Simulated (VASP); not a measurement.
# TlNi2S2: the relaxed cell at several levels of theory, part 3 of 3

Which functional gives which lattice for TlNi2S2? The starting structure is a measured crystal structure from the Crystallography Open Database. The first relaxation on each setting starts from this cell expanded by 3 % in volume.

VASP 6.6.1.

Results so far: PBEsol 17.30 Å³ an atom; LDA 16.69 Å³ an atom; PBE 18.64 Å³ an atom; PBEsol + D3(BJ) 16.47 Å³ an atom; r2SCAN 18.17 Å³ an atom; r2SCAN + rVV10 17.74 Å³ an atom.

### Step 8. Relaxation with vdW-DF-cx

Level of this step: vdW-DF-cx, spin-polarised from an antiferromagnetic start; plane waves and PAW (Tl_d, Ni, S) (VASP).

vdW-DF-cx takes its exchange from the same plasmon model as its correlation. This run starts from the cell of an earlier relaxation, which isn't shown; the restart sets up the plane waves anew.

File INCAR:

```
SYSTEM = TlNi2S2
PREC = Accurate
ENCUT = 450
EDIFF = 1E-06
NELM = 100
ISMEAR = 1
SIGMA = 0.15
LREAL = .FALSE.
ALGO = Normal
GGA = CX
AGGAC = 0
LUSE_VDW = .TRUE.
LASPH = .TRUE.
NBANDS = 31
ISPIN = 2
MAGMOM = 0 1 -1 0 0
LMAXMIX = 4
LORBIT = 11
LWAVE = .FALSE.
LCHARG = .FALSE.
KPAR = 8
IBRION = 2
NSW = 50
ISIF = 3
EDIFFG = -0.006
```

File POSCAR:

```
TlNi2S2
1.0
    0.0000000000     -3.7452328298      0.0000000000
   -3.7452328298      0.0000000000      0.0000000000
    1.8726164150     -1.8726164150     -6.2146488100
Tl Ni S
1 2 2
Direct
    0.0000000000      0.0000000000      0.0000000000
    0.2500000000      0.2500000000      0.5000000000
    0.7500000000      0.7500000000      0.5000000000
    0.6523558411      0.3476441589      0.6952883178
    0.3476441589      0.6523558411      0.3047116822
```

File KPOINTS:

```
Automatic mesh
0
Gamma
8 8 8
0 0 0
```

The projector-augmented-wave data sets are Tl_d, Ni and S (PBE family, release 64).

Run with:

```console
$ mpirun -np 8 vasp_std
```

The log of the run:

```text
[banner, memory and clock lines left out]
running    8 mpi-ranks, on    1 nodes
[...]
[... a notice as in an earlier step ...]

 [... a notice as in an earlier step ...]

 [... a notice as in an earlier step ...]

 LDA part: xc-table for (Slater+PW92), standard interpolation
 POSCAR, INCAR and KPOINTS ok, starting setup
[...]
entering main loop
       N       E                     dE             d eps       ncg     rms          rms(c)
DAV:   1     0.325070640481E+03    0.32507E+03   -0.18795E+04  7316   0.139E+03
DAV:   2     0.123657486955E+02   -0.31270E+03   -0.29693E+03  7498   0.335E+02
DAV:   3    -0.135100383726E+02   -0.25876E+02   -0.25167E+02  8738   0.106E+02
DAV:   4    -0.144085368699E+02   -0.89850E+00   -0.89455E+00  8382   0.191E+01
[...]
DAV:  13    -0.124614225158E+02   -0.32090E-04   -0.22952E-04  8429   0.115E-01    0.421E-02
DAV:  14    -0.124614280789E+02   -0.55630E-05   -0.14727E-05 10576   0.338E-02    0.219E-02
DAV:  15    -0.124614278481E+02    0.23078E-06   -0.62151E-06  8994   0.341E-02
   1 F= -.12461428E+02 E0= -.12461151E+02  d E =-.124614E+02  mag=     0.0000
[... from here on, the cycles between the ionic steps are left out ...]
   2 F= -.12461412E+02 E0= -.12461122E+02  d E =0.161286E-04  mag=     0.0000
   3 F= -.12461414E+02 E0= -.12461124E+02  d E =0.135120E-04  mag=    -0.0000
   4 F= -.12461434E+02 E0= -.12461150E+02  d E =-.609688E-05  mag=    -0.0000
   5 F= -.12461435E+02 E0= -.12461154E+02  d E =-.685012E-05  mag=    -0.0000
[...]
reached required accuracy - stopping structural energy minimisation
```

It took 2.8 min on 8 MPI ranks of Intel Xeon 6975P-C (Granite Rapids), shared host; peak memory 4.9 GiB.

From OUTCAR (step 8):

```text
  Total       -0.0103150     -0.0103150      0.0054218      0.0000000      0.0000000     -0.0000000
  in kB       -0.1896528     -0.1896528      0.0996864      0.0000000      0.0000000     -0.0000000
  external PRESSURE =      -0.0932064 kB  Pullay stress =       0.0000000 kB

 POSITION                                       TOTAL-FORCE (eV/Angst)
 -----------------------------------------------------------------------------------
     -0.00000     -0.00000     -0.00000         0.000000     -0.000000      0.000000
      0.00000     -1.87237     -3.10706         0.000000      0.000000      0.000000
     -1.87237     -3.74473     -3.10706        -0.000000     -0.000000     -0.000000
      0.00000     -3.74473     -4.32060         0.000000     -0.000000     -0.004214
     -1.87237     -1.87237     -1.89351        -0.000000      0.000000      0.004214
 -----------------------------------------------------------------------------------
    total drift:                               -0.000000     -0.000000     -0.000000

  FREE ENERGIE OF THE ION-ELECTRON SYSTEM (eV)
  ---------------------------------------------------
  free  energy   TOTEN  =       -12.4614346982 eV

  energy  without entropy=      -12.4605930578  energy(sigma->0) =      -12.46115415

 magnetization (x)
# of ion       s       p       d       tot
------------------------------------------
    1        0.000   0.000   0.000   0.000
    2       -0.000  -0.000  -0.000  -0.000
    3        0.000   0.000   0.000   0.000
    4        0.000   0.000   0.000   0.000
    5        0.000   0.000   0.000   0.000
--------------------------------------------------
tot          0.000   0.000   0.000   0.000

[... 2 parts as in an earlier step ...]

[... 2 further parts left out ...]
[key lines of the parts left out:]
E-fermi :   7.1342
```

With vdW-DF-cx the relaxed cell holds 17.428 Å³ an atom, -5.09 % against the measured cell, with a = 3.745 Å and c = 12.428 Å. That is +0.72 % from PBEsol.

### Step 9. Relaxation with BLYP

BLYP comes from molecular chemistry and underbinds dense solids. This run starts from the cell of an earlier relaxation, which isn't shown; the restart sets up the plane waves anew.

Changes to INCAR since step 8:

```diff
@@ -9,6 +9,7 @@
 ALGO = Normal
-GGA = CX
-AGGAC = 0
-LUSE_VDW = .TRUE.
-LASPH = .TRUE.
+GGA = B5
+ALDAX = 1
+AGGAX = 1
+AGGAC = 1
+ALDAC = 0
 NBANDS = 31
@@ -16,2 +17,3 @@
 MAGMOM = 0 1 -1 0 0
+LASPH = .TRUE.
 LMAXMIX = 4
```

File POSCAR:

```
TlNi2S2
1.0
    0.0000000000     -3.9155587997      0.0000000000
   -3.9155587997      0.0000000000      0.0000000000
    1.9577793999     -1.9577793999     -6.7256827163
Tl Ni S
1 2 2
Direct
    0.0000000000      0.0000000000      0.0000000000
    0.2500000000      0.2500000000      0.5000000000
    0.7500000000      0.7500000000      0.5000000000
    0.6616131268      0.3383868732      0.6767737464
    0.3383868732      0.6616131268      0.3232262536
```

KPOINTS is that of step 8.

Run with:

```console
$ mpirun -np 8 vasp_std
```

The log of the run:

```text
[banner, memory and clock lines left out]
running    8 mpi-ranks, on    1 nodes
[...]
[... a notice as in an earlier step ...]

 [... a notice as in an earlier step ...]

 LDA part: xc-table for (Slater(with rela. corr.)+VWN5), standard interpolation
 POSCAR, INCAR and KPOINTS ok, starting setup
[...]
entering main loop
       N       E                     dE             d eps       ncg     rms          rms(c)
DAV:   1     0.312963327660E+03    0.31296E+03   -0.18516E+04  7316   0.133E+03
DAV:   2     0.575854522003E+01   -0.30720E+03   -0.29130E+03  7596   0.321E+02
DAV:   3    -0.209686710175E+02   -0.26727E+02   -0.26009E+02  8772   0.104E+02
DAV:   4    -0.219041429339E+02   -0.93547E+00   -0.93181E+00  8304   0.195E+01
[...]
DAV:  14    -0.199328938829E+02   -0.67218E-05   -0.98190E-06  8921   0.240E-02    0.200E-02
DAV:  15    -0.199328977465E+02   -0.38636E-05   -0.97688E-06  8624   0.344E-02    0.459E-03
DAV:  16    -0.199328980637E+02   -0.31717E-06   -0.10782E-06  5284   0.100E-02
   1 F= -.19932898E+02 E0= -.19932521E+02  d E =-.199329E+02  mag=    -0.0000
[... from here on, the cycles between the ionic steps are left out ...]
   2 F= -.19932924E+02 E0= -.19932550E+02  d E =-.260743E-04  mag=    -0.0000
   3 F= -.19932925E+02 E0= -.19932549E+02  d E =-.267793E-04  mag=    -0.0000
   4 F= -.19932921E+02 E0= -.19932547E+02  d E =-.227986E-04  mag=     0.0000
   5 F= -.19932941E+02 E0= -.19932558E+02  d E =-.201447E-04  mag=    -0.0000
   6 F= -.19932942E+02 E0= -.19932557E+02  d E =-.213714E-04  mag=    -0.0000
   7 F= -.19932945E+02 E0= -.19932558E+02  d E =-.237205E-04  mag=     0.0000
   8 F= -.19932949E+02 E0= -.19932559E+02  d E =-.279575E-04  mag=     0.0000
   9 F= -.19932954E+02 E0= -.19932559E+02  d E =-.331527E-04  mag=     0.0000
  10 F= -.19932969E+02 E0= -.19932558E+02  d E =-.150239E-04  mag=    -0.0000
 trial-energy change:   -0.000015  1 .order   -0.000023   -0.000053    0.000007
 step:   0.6628(harm=  0.8089)  dis= 0.00066  next Energy=   -19.932970 (dE=-0.161E-04)
 reached required accuracy - stopping structural energy minimisation
```

Run time: 2.7 min. Hardware: 8 MPI ranks; peak memory 3.3 GiB; 21 min of CPU time.

OUTCAR, selected parts (step 9):

```text
  Total       -0.0030896     -0.0030896      0.0030782      0.0000000      0.0000000     -0.0000000
  in kB       -0.0479078     -0.0479078      0.0477315      0.0000000      0.0000000     -0.0000000
  external PRESSURE =      -0.0160280 kB  Pullay stress =       0.0000000 kB

 POSITION                                       TOTAL-FORCE (eV/Angst)
 -----------------------------------------------------------------------------------
     -3.91643      0.00000      0.00000        -0.000000     -0.000000      0.000000
      0.00000     -1.95822     -3.36817         0.000000     -0.000000      0.000000
     -1.95822     -3.91643     -3.36817        -0.000000      0.000000      0.000000
      0.00000     -3.91643     -4.55587         0.000000     -0.000000     -0.004941
     -1.95822     -1.95822     -2.18048        -0.000000      0.000000      0.004941
 -----------------------------------------------------------------------------------
    total drift:                               -0.000000     -0.000000     -0.000000

  FREE ENERGIE OF THE ION-ELECTRON SYSTEM (eV)
  ---------------------------------------------------
  free  energy   TOTEN  =       -19.9329690388 eV

  energy  without entropy=      -19.9317365692  energy(sigma->0) =      -19.93255822

 magnetization (x)
# of ion       s       p       d       tot
------------------------------------------
    1        0.000   0.000   0.000   0.000
    2        0.000  -0.000  -0.000  -0.000
    3       -0.000   0.000   0.000   0.000
    4        0.000   0.000   0.000   0.000
    5        0.000   0.000   0.000   0.000
--------------------------------------------------
tot          0.000   0.000   0.000   0.000

[... 2 parts as in an earlier step ...]

[... 2 further parts left out ...]
[key lines of the parts left out:]
E-fermi :   5.9913
```

With BLYP the relaxed cell holds 20.665 Å³ an atom, +12.54 % against the measured cell, with a = 3.916 Å and c = 13.473 Å. That is +19.43 % from PBEsol.

### Step 10. The runs compared

| level | volume (Å³/atom) | against the measured cell (%) | a (Å) | c (Å) | pressure left (GPa) | core minutes |
| --- | --- | --- | --- | --- | --- | --- |
| PBEsol | 17.303 | -5.77 | 3.7229 | 12.4844 | -0.01 | 44.8 |
| LDA | 16.689 | -9.12 | 3.675 | 12.3569 | -0.04 | 26.7 |
| PBE | 18.641 | 1.52 | 3.8049 | 12.8759 | 0.03 | 39.6 |
| PBEsol + D3(BJ) | 16.473 | -10.29 | 3.6929 | 12.0792 | 0.0 | 47.3 |
| r2SCAN | 18.165 | -1.07 | 3.7778 | 12.7282 | -0.02 | 161.0 |
| r2SCAN + rVV10 | 17.743 | -3.38 | 3.7613 | 12.5414 | 0.0 | 119.0 |
| vdW-DF-cx | 17.428 | -5.09 | 3.7447 | 12.4282 | -0.01 | 102.0 |
| BLYP | 20.665 | 12.54 | 3.9164 | 13.4727 | 0.0 | 90.1 |

Core minutes are wall time times ranks, summed over the relaxations behind a row (those for a bulk modulus apart), on shared hosts.

### Step 11. Results

```json
{"volume, PBEsol": "17.30 Å³/atom", "volume, LDA": "16.69 Å³/atom", "volume, PBE": "18.64 Å³/atom", "volume, PBEsol + D3(BJ)": "16.47 Å³/atom", "volume, r2SCAN": "18.17 Å³/atom", "volume, r2SCAN + rVV10": "17.74 Å³/atom", "volume, vdW-DF-cx": "17.43 Å³/atom", "volume, BLYP": "20.67 Å³/atom"}
```

What this shows: Across 8 levels the volume of TlNi2S2 spans 25.4 %, from 16.47 Å³ an atom (PBEsol + D3(BJ)) to 20.67 Å³ (BLYP). Against the measured volume of the starting structure, r2SCAN comes nearest (-1.1 %) and BLYP lies farthest (+12.5 %). The measured cell holds zero-point expansion and, unless it was taken cold, thermal expansion, which the runs lack, so small differences decide nothing. Adding D3(BJ) to PBEsol changes the volume by -4.8 %. Adding rVV10 to r2SCAN changes the volume by -2.3 %. Spin-orbit coupling is left out of all runs, which can matter with elements this heavy. All runs keep the symmetry of the start, so they can't find a distortion of lower symmetry. Further runs on this material are not shown.

[Lines on the potential files, build, host, timing and source positions are cut from VASP's logs without a mark.]

[Logs are printed without paths, hosts, clocks, repeated set-up lines and the standing remarks that a program may print on its own settings, such as how far it seeks lower states.]

[Hosts, paths, dates, database ids (printed as entryN), source tags and the programs' standing remarks are cut or masked in the printed files.]
